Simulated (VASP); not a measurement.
# YIr2 (Fd-3m) in VASP: notebook

Runs on YIr2. Level: r2SCAN. Tasks: single point.

Everything below comes from runs of VASP 6.6.1. Logs are shortened: lines on timing, memory, paths and dates and some standing lists are left out, and cuts for length are marked.

## Step 1: The cell of the first run

It takes space group Fd-3m (No. 227, cubic). Conventional cell: a = 7.505 Å, b = 7.505 Å, c = 7.505 Å, α = 90.00°, β = 90.00°, γ = 90.00°. Y (site symmetry -43m) has 12 Ir at 3.11 Å and 4 Y at 3.25 Å within 4.1 Å. Ir (site symmetry -3m) has 6 Ir at 2.65 Å and 6 Y at 3.11 Å within 3.5 Å.

## Step 2: Single point, r2SCAN

Contents of POSCAR:

```
YIr2
1.0
    0.0000000000      3.7523325372      3.7523325372
    3.7523325372      0.0000000000      3.7523325372
    3.7523325372      3.7523325372      0.0000000000
Y Ir
2 4
Direct
    0.5000000000      0.5000000000      0.5000000000
    0.7500000000      0.7500000000      0.7500000000
    0.1250000000      0.1250000000      0.1250000000
    0.6250000000      0.1250000000      0.1250000000
    0.1250000000      0.1250000000      0.6250000000
    0.1250000000      0.6250000000      0.1250000000
```

Contents of INCAR.step1:

```
SYSTEM = YIr2
PREC = Accurate ; ENCUT = 520
ISMEAR = 0 ; SIGMA = 0.1
LREAL = .False. ; LASPH = .True.
NELM = 100 ; NBANDS = 38
GGA = PE ; ALGO = Normal
EDIFF = 1E-4 ; LWAVE = .True.
LCHARG = .False.
```

Contents of INCAR.step2:

```
SYSTEM = YIr2
PREC = Accurate ; ENCUT = 520
EDIFF = 1E-6 ; ISMEAR = 0
SIGMA = 0.1 ; LREAL = .False.
LASPH = .True. ; NELM = 100
ALGO = Normal ; ISIF = 2
LWAVE = .False. ; LCHARG = .False.
METAGGA = R2SCAN ; LMIXTAU = .True.
NBANDS = 38 ; ISTART = 1
```

Contents of KPOINTS:

```
regular mesh
0
Gamma
  8 8 8
  0 0 0
```

Potentials or basis: VASP PAW PBE potentials, release 64 (Y_sv, Ir).

Run with:

```sh
$ cat potpaw_PBE.64/Y_sv/POTCAR potpaw_PBE.64/Ir/POTCAR > POTCAR
$ cp INCAR.step1 INCAR
$ mpirun -np 1 vasp_std > vasp.out
$ cp INCAR.step2 INCAR
$ mpirun -np 1 vasp_std > vasp.out
```

OUTCAR:

```text
SYSTEM = YIr2
   PREC = Accurate
   ENCUT = 520
   EDIFF = 1E-6
   ISMEAR = 0
   LREAL = .False.
   LASPH = .True.
   NELM = 100
   ISIF = 2
   METAGGA = R2SCAN
   ISTART = 1

 ion  position               nearest neighbor table
   1  0.500  0.500  0.500-   3 3.11   3 3.11   4 3.11   5 3.11   6 3.11   5 3.11   3 3.11   4 3.11
                             6 3.11   6 3.11   5 3.11   4 3.11   2 3.25   2 3.25   2 3.25   2 3.25
   2  0.750  0.750  0.750-   4 3.11   5 3.11   6 3.11   3 3.11   3 3.11   6 3.11   3 3.11   4 3.11
                             5 3.11   4 3.11   5 3.11   6 3.11   1 3.25   1 3.25   1 3.25   1 3.25
   3  0.125  0.125  0.125-   4 2.65   5 2.65   6 2.65   5 2.65   6 2.65   4 2.65   1 3.11   2 3.11
                             1 3.11   2 3.11   1 3.11   2 3.11
   4  0.625  0.125  0.125-   3 2.65   5 2.65   6 2.65   3 2.65   5 2.65   6 2.65   1 3.11   2 3.11
                             2 3.11   1 3.11   2 3.11   1 3.11
   5  0.125  0.125  0.625-   3 2.65   3 2.65   4 2.65   6 2.65   6 2.65   4 2.65   1 3.11   2 3.11
                             1 3.11   2 3.11   1 3.11   2 3.11
   6  0.125  0.625  0.125-   3 2.65   5 2.65   3 2.65   4 2.65   5 2.65   4 2.65   1 3.11   2 3.11
                             1 3.11   2 3.11   1 3.11   2 3.11

  LATTYP: Found a face centered cubic cell.
 ALAT       =     7.5046650744

  Lattice vectors:

 A1 = (   0.0000000000,   3.7523325372,   3.7523325372)
 A2 = (   3.7523325372,   0.0000000000,   3.7523325372)
 A3 = (   3.7523325372,   3.7523325372,   0.0000000000)

Analysis of symmetry for initial positions (statically):
=====================================================================
 Subroutine PRICEL returns:
 Original cell was already a primitive cell.

 Routine SETGRP: Setting up the symmetry group for a
 face centered cubic supercell.

 Subroutine GETGRP returns: Found 48 space group operations
 (whereof 24 operations were pure point group operations)
 out of a pool of 48 trial point group operations.

The static configuration has the point symmetry T_d .
 The point group associated with its full space group is O_h .

Analysis of symmetry for dynamics (positions and initial velocities):
=====================================================================
 Subroutine PRICEL returns:
 Original cell was already a primitive cell.

 Routine SETGRP: Setting up the symmetry group for a
 face centered cubic supercell.

 Subroutine GETGRP returns: Found 48 space group operations
 (whereof 24 operations were pure point group operations)
 out of a pool of 48 trial point group operations.

The dynamic configuration has the point symmetry T_d .
 The point group associated with its full space group is O_h .

 Subroutine INISYM returns: Found 48 space group operations
 (whereof 24 operations are pure point group operations),
 and found     1 'primitive' translations

----------------------------------------------------------------------------------------

                                     Primitive cell

  volume of cell :     105.6657

  direct lattice vectors                    reciprocal lattice vectors
     0.000000000  3.752332537  3.752332537    -0.133250450  0.133250450  0.133250450
     3.752332537  0.000000000  3.752332537     0.133250450 -0.133250450  0.133250450
     3.752332537  3.752332537  0.000000000     0.133250450  0.133250450 -0.133250450

  length of vectors
     5.306599565  5.306599565  5.306599565     0.230796550  0.230796550  0.230796550

  position of ions in fractional coordinates (direct lattice)
     0.500000000  0.500000000  0.500000000
     0.750000000  0.750000000  0.750000000
     0.125000000  0.125000000  0.125000000
     0.625000000  0.125000000  0.125000000
     0.125000000  0.125000000  0.625000000
     0.125000000  0.625000000  0.125000000

  ion indices of the primitive-cell ions
   primitive index   ion index
                 1           1
                 2           2
                 3           3
                 4           4
                 5           5
                 6           6

----------------------------------------------------------------------------------------

 KPOINTS: regular mesh

Automatic generation of k-mesh.
 Grid dimensions read from file:
 generate k-points for:    8    8    8

 Generating k-lattice:

  Cartesian coordinates                     Fractional coordinates (reciprocal lattice)
    -0.016656306  0.016656306  0.016656306     0.125000000  0.000000000  0.000000000
     0.016656306 -0.016656306  0.016656306     0.000000000  0.125000000  0.000000000
     0.016656306  0.016656306 -0.016656306     0.000000000  0.000000000  0.125000000

  Length of vectors
     0.028849569  0.028849569  0.028849569

  Shift w.r.t. Gamma in fractional coordinates (k-lattice)
     0.000000000  0.000000000  0.000000000

 Subroutine IBZKPT returns following result:
 ===========================================

 Found     29 irreducible k-points:

 Following reciprocal coordinates:
            Coordinates               Weight
  0.000000  0.000000  0.000000      1.000000
  0.125000  0.000000  0.000000      8.000000
  0.250000  0.000000  0.000000      8.000000
  0.375000  0.000000  0.000000      8.000000
  0.500000  0.000000  0.000000      4.000000
  0.125000  0.125000  0.000000      6.000000
[... 16 lines left out ...]
  0.500000  0.250000  0.125000     48.000000
 -0.375000  0.250000  0.125000     24.000000
 [... further k-points ...]
   k-points           NKPTS =     29   k-points in BZ     NKDIM =     29   number of bands    NBANDS=     38
   number of dos      NEDOS =    301   number of ions     NIONS =      6
   total plane-waves  NPLWV =  64000
   dimension x,y,z NGX =    40 NGY =   40 NGZ =   40
   dimension x,y,z NGXF=    80 NGYF=   80 NGZF=   80
   ions per type =               2   4
   NGX,Y,Z   is equivalent  to a cutoff of  12.53, 12.53, 12.53 a.u.
   NGXF,Y,Z  is equivalent  to a cutoff of  25.06, 25.06, 25.06 a.u.
 SYSTEM =  YIr2
   PREC   = accura    normal or accurate (medium, high low for compatibility)
   ISTART =      1    job   : 0-new  1-cont  2-samecut
   ICHARG =      0    charge: 1-file 2-atom 10-const
   ISPIN  =      1    spin polarized calculation?
   LNONCOLLINEAR =      F non collinear calculations
   LSORBIT =      F    spin-orbit coupling
   LASPH  =      T    aspherical Exc in radial PAW
   ENCUT  =  520.0 eV  38.22 Ry    6.18 a.u.   9.87  9.87  9.87*2*pi/ulx,y,z
   NELM   =    100;   NELMIN=  2; NELMDL=  0     # of ELM steps
   EDIFF  = 0.1E-05   stopping-criterion for ELM
   LREAL  =      F    real-space projection
   EDIFFG = 0.1E-04   stopping-criterion for IOM
   NSW    =      0    number of steps for IOM
   IBRION =     -1    ionic relax: 0-MD 1-quasi-New 2-CG
   NFREE  =      0    steps in history (QN), initial steepest desc. (CG)
   ISIF   =      2    stress and relaxation
   ISYM   =      2    0-nonsym 1-usesym 2-fastsym
   POTIM  = 0.5000    time-step for ionic-motion
   TEBEG  =    0.0;   TEEND  =   0.0 temperature during run
   PSTRESS=    0.0 pullay stress
   NELECT =      58.0000    total number of electrons
   NUPDOWN=      -1.0000    fix difference up-down
   EMIN   =  10.00;   EMAX   =-10.00  energy-range for DOS
   EFERMI =   0.00;   METHOD = LEGACY
   ISMEAR =     0;   SIGMA  =   0.10  broadening in eV -4-tet -1-fermi 0-gaus
   EFERMI_NEDOS =   21; number of points for ismear=-14 and -15
   IALGO  =     38    algorithm
   IMIX   =      4    mixing-type and parameters
     AMIX     =   0.40;   BMIX     =  1.00
     AMIX_MAG =   1.60;   BMIX_MAG =  1.00
  volume/ion in A,a.u.               =      17.61       118.84
  Fermi-wavevector in a.u.,A,eV,Ry     =   1.340416  2.533018 24.445782  1.796714
  Thomas-Fermi vector in A             =   2.468730
   LORBIT       =      0    0 simple, 1 ext, 2 COOP (PROOUT), +10 PAW based schemes
   METAGGA = R2SCAN    functional components
   LHFCALC =     F    Hartree Fock is set to
   AEXX    =    0.0000 exact exchange contribution
   IVDW    =     0    specifies the selected vdW correction
   LEPSILON=     F    determine dielectric tensor
   LRPA    =     F    only Hartree local field effects (RPA)
 non-spin polarized calculation
 Gauss-broadening in eV      SIGMA  =   0.10
  energy-cutoff  :      520.00
  volume of cell :      105.67
 maximum number of plane-waves:      2874
   NGX = 19   NGY = 19   NGZ = 19

 number of electron      58.0000000 magnetization

 Free energy of the ion-electron system (eV)
  ---------------------------------------------------
  ext. energy  EPLUGINS =         0.00000000
  ---------------------------------------------------
  free energy    TOTEN  =      -255.42996742 eV

  energy without entropy =     -255.41723892  energy(sigma->0) =     -255.42360317

 E-fermi :   7.2784     XC(G=0): -13.4488

 val. band max:        7.2621598328   @ k =   0.0000   0.0000   0.0000
 cond. band min:       7.3033977732   @ k =   0.1250   0.1250   0.0000
 fundamental gap:      0.0412379404
 Fermi energy:         7.2784165376

 k-point     1 :       0.0000    0.0000    0.0000
  band No.  band energies     occupation
      1     -36.5848      2.00000
      2     -36.4379      2.00000
      3     -16.1355      2.00000
      4     -16.1355      2.00000
      5     -16.1355      2.00000
      6     -15.7496      2.00000
[... 30 lines left out ...]
     37      10.3578      0.00000
     38      10.3578      0.00000

 k-point     2 :       0.1250    0.0000    0.0000
  band No.  band energies     occupation
      1     -36.5804      2.00000
      2     -36.4421      2.00000
      3     -16.1403      2.00000
      4     -16.1403      2.00000
      5     -16.1317      2.00000
      6     -15.7575      2.00000
[... 30 lines left out ...]
     37      10.2711      0.00000
     38      10.7931      0.00000

 k-point     3 :       0.2500    0.0000    0.0000
  band No.  band energies     occupation
      1     -36.5688      2.00000
      2     -36.4535      2.00000
      3     -16.1513      2.00000
      4     -16.1513      2.00000
      5     -16.1323      2.00000
      6     -15.7659      2.00000
[... 30 lines left out ...]
     37      10.3390      0.00000
     38      11.2623      0.00000

 k-point     4 :       0.3750    0.0000    0.0000
  band No.  band energies     occupation
      1     -36.5543      2.00000
      2     -36.4676      2.00000
      3     -16.1614      2.00000
      4     -16.1614      2.00000
      5     -16.1467      2.00000
      6     -15.7590      2.00000
[... 30 lines left out ...]
     37      10.5307      0.00000
     38      11.0371      0.00000
[... 703 lines left out ...]
      4     -16.1689      2.00000
      5     -16.0754      2.00000
      6     -15.8182      2.00000
[... 30 lines left out ...]
     37      10.2903      0.00000
     38      12.1341      0.00000

 k-point    23 :       0.5000    0.2500    0.1250
  band No.  band energies     occupation
      1     -36.5442      2.00000
      2     -36.4775      2.00000
      3     -16.2181      2.00000
      4     -16.1801      2.00000
      5     -16.0572      2.00000
      6     -15.8342      2.00000
[... 30 lines left out ...]
     37      10.4330      0.00000
     38      11.8117      0.00000

 k-point    24 :      -0.3750    0.2500    0.1250
  band No.  band energies     occupation
      1     -36.5362      2.00000
      2     -36.4855      2.00000
      3     -16.2286      2.00000
      4     -16.1851      2.00000
      5     -16.0522      2.00000
      6     -15.8376      2.00000
[... 30 lines left out ...]
     37      10.8214      0.00000
     38      11.1410      0.00000

 [... further k-points ...]

------------------------ aborting loop because EDIFF is reached ----------------------------------------

  FORCE on cell =-STRESS in cart. coord.  units (eV):
  Direction    XX          YY          ZZ          XY          YZ          ZX
  --------------------------------------------------------------------------------------
  -------------------------------------------------------------------------------------
  Total        2.5497380      2.5497380      2.5497380      0.0000000      0.0000000      0.0000000
  in kB       38.6609194     38.6609194     38.6609194      0.0000000      0.0000000      0.0000000
  external PRESSURE =      38.6609194 kB  Pullay stress =       0.0000000 kB

 VOLUME and BASIS-vectors are now :
 -----------------------------------------------------------------------------
  energy-cutoff  :      520.00
  volume of cell :      105.67
      direct lattice vectors                 reciprocal lattice vectors
     0.000000000  3.752332537  3.752332537    -0.133250450  0.133250450  0.133250450
     3.752332537  0.000000000  3.752332537     0.133250450 -0.133250450  0.133250450
     3.752332537  3.752332537  0.000000000     0.133250450  0.133250450 -0.133250450

 POSITION                                       TOTAL-FORCE (eV/Angst)
 -----------------------------------------------------------------------------------
      3.75233      3.75233      3.75233         0.000000      0.000000      0.000000
      5.62850      5.62850      5.62850        -0.000000     -0.000000     -0.000000
      0.93808      0.93808      0.93808        -0.000000     -0.000000     -0.000000
      0.93808      2.81425      2.81425        -0.000000     -0.000000     -0.000000
      2.81425      2.81425      0.93808        -0.000000     -0.000000     -0.000000
      2.81425      0.93808      2.81425        -0.000000     -0.000000     -0.000000
 -----------------------------------------------------------------------------------
    total drift:                               -0.000000     -0.000000      0.000000

  FREE ENERGIE OF THE ION-ELECTRON SYSTEM (eV)
  ---------------------------------------------------
  free  energy   TOTEN  =      -255.4299674161 eV

  energy  without entropy=     -255.4172389249  energy(sigma->0) =     -255.42360317
```

Run time: 7.7 min. Hardware: 1 thread of Intel Xeon Platinum 8488C (Sapphire Rapids), shared host; peak memory 0.33 GiB.

Results:

| Property | Result |
| --- | --- |
| Free energy | -255.4300 eV |
| Pressure | 3.9 GPa |
| Band gap on the k mesh | zero (bands 29 and 30 overlap by 0.60 eV) |

Levels at points of the mesh, in eV from the Fermi level:
```
           k point  band 26  band 27  band 28  band 29  band 30  band 31  band 32  band 33
(0.00, 0.00, 0.00)    -0.71    -0.67    -0.67    -0.02    -0.02    -0.02     1.18     2.46
(0.50, 0.00, 0.00)    -0.85    -0.85    -0.29    -0.29     1.20     1.20     1.20     1.83
(0.50, 0.50, 0.00)    -2.62    -0.64    -0.64    -0.54    -0.54     0.75     0.75     2.79
```

Caveat: the cell stands under pressure; the PAW data sets were made with another functional, which shifts forces and pressure a little; spin-orbit coupling is left out, which moves the levels of the heavy elements.

## Step 3: Single point, r2SCAN

This run uses another cell than the first one, of 17.86 Å³/atom.

Edit POSCAR of step 2 so:

```diff
@@ -2,5 +2,5 @@
 1.0
-    0.0000000000      3.7523325372      3.7523325372
-    3.7523325372      0.0000000000      3.7523325372
-    3.7523325372      3.7523325372      0.0000000000
+    0.0000000000      3.7696206427      3.7696206427
+    3.7696206427      0.0000000000      3.7696206427
+    3.7696206427      3.7696206427      0.0000000000
 Y Ir
```

INCAR.step1 is that of step 2.

Contents of INCAR.step2:

```
SYSTEM = YIr2
PREC = Accurate ; ENCUT = 520
EDIFF = 1E-7 ; ISMEAR = 0
SIGMA = 0.1 ; LREAL = .False.
LASPH = .True. ; NELM = 100
ALGO = Normal ; ISIF = 2
LWAVE = .False. ; LCHARG = .True.
METAGGA = R2SCAN ; LMIXTAU = .True.
LELF = .True. ; LVHAR = .True.
NBANDS = 38 ; ISTART = 1
```

Contents of KPOINTS:

```
Automatic mesh
0
Gamma
  8 8 8
  0 0 0
```

Potentials or basis: VASP PAW PBE potentials, release 64 (Y_sv, Ir).

Run with:

```sh
$ cat potpaw_PBE.64/Y_sv/POTCAR potpaw_PBE.64/Ir/POTCAR > POTCAR
$ cp INCAR.step1 INCAR
$ mpirun -np 1 vasp_std > vasp.out
$ cp INCAR.step2 INCAR
$ mpirun -np 1 vasp_std > vasp.out
```

Run time: 8.3 min. Hardware: 1 thread of Intel Xeon Platinum 8488C (Sapphire Rapids), shared host; peak memory 0.33 GiB.

The run converged. Its results:

```
Free energy            : -255.4512 eV
Pressure               : 0.8 GPa
Band gap on the k mesh : zero (bands 29 and 30 overlap by 0.59 eV)
```

Levels at points of the mesh, in eV from the Fermi level:
| k point | band 27 | band 28 | band 29 | band 30 | band 31 | band 32 |
| --- | --- | --- | --- | --- | --- | --- |
| (0.00, 0.00, 0.00) | -0.66 | -0.66 | -0.02 | -0.02 | -0.02 | 1.16 |
| (0.50, 0.00, 0.00) | -0.84 | -0.29 | -0.29 | 1.18 | 1.20 | 1.20 |
| (0.50, 0.50, 0.00) | -0.63 | -0.63 | -0.53 | -0.53 | 0.74 | 0.74 |

Caveat: the PAW data sets were made with another functional, which shifts forces and pressure a little; spin-orbit coupling is left out, which moves the levels of the heavy elements.

The gap in the log of VASP goes by the Fermi energy; the results here count the filled bands.